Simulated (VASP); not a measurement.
Input of a VASP 6.6.1 run:

File INCAR:

```
SYSTEM = NaHg2
PREC = Accurate ; ENCUT = 520
EDIFF = 1E-6 ; ISMEAR = 0
SIGMA = 0.05 ; LREAL = .False.
LASPH = .True. ; NELM = 100
ALGO = Normal ; ISIF = 2
LWAVE = .False. ; LCHARG = .True.
LDIPOL = .True. ; IDIPOL = 3
DIPOL = 0.5 0.5 0.500 ; GGA = PE
LELF = .True. ; LVHAR = .True.
LVACPOTAV = .True.
```

The input KPOINTS:

```
regular mesh
0
Gamma
  8 5 1
  0 0 0
```

File POSCAR:

```
NaHg2
1.0
    3.2304000000      0.0000000000      0.0000000000
    0.0000000000      5.0289992398      0.0000000000
    0.0000000000      0.0000000000     26.6139762591
Hg Na
6 3
Direct
    0.5000000000      0.0000000000      0.2818068194
    0.5000000000      0.0000000001      0.3909034097
    0.5000000000      0.5000000000      0.4454517048
    0.5000000000      0.5000000001      0.5545482952
    0.5000000000      0.0000000000      0.6090965903
    0.5000000000      0.0000000001      0.7181931806
    0.0000000000      0.5000000000      0.3363551145
    0.0000000000      0.0000000000      0.5000000000
    0.0000000000      0.5000000000      0.6636448855
```

Potentials or basis: VASP PAW PBE potentials, release 64 (Hg, Na_pv).

Command:

```bash
$ cat potpaw_PBE.64/Hg/POTCAR potpaw_PBE.64/Na_pv/POTCAR > POTCAR
$ mpirun -np 1 vasp_std > vasp.out
```

Task: Predict the work function of the upper face.

Result: 3.88 eV.

Task: Predict the work function of the lower face.

Result: 3.88 eV.

Task: What does it give for the band gap on the k mesh?

Result: None (metal or under the smearing width).

Task: Predict the largest force.

Result: 0.495 eV/Å.

Forces on the atoms (eV/Å):
```
Hg   0.000  0.000 -0.495
Hg   0.000  0.000  0.178
Hg   0.000  0.000  0.041
Hg   0.000  0.000 -0.041
Hg   0.000  0.000 -0.178
Hg   0.000  0.000  0.495
Na   0.000  0.000  0.005
Na   0.000  0.000  0.000
Na   0.000  0.000 -0.005
```

Spin-orbit coupling is left out, which matters for the levels of Hg.

The VASP run behind this took 7 min of wall time on one MPI rank of Intel Xeon Platinum 8259CL (Skylake/Cascade Lake). The host was shared with other jobs.
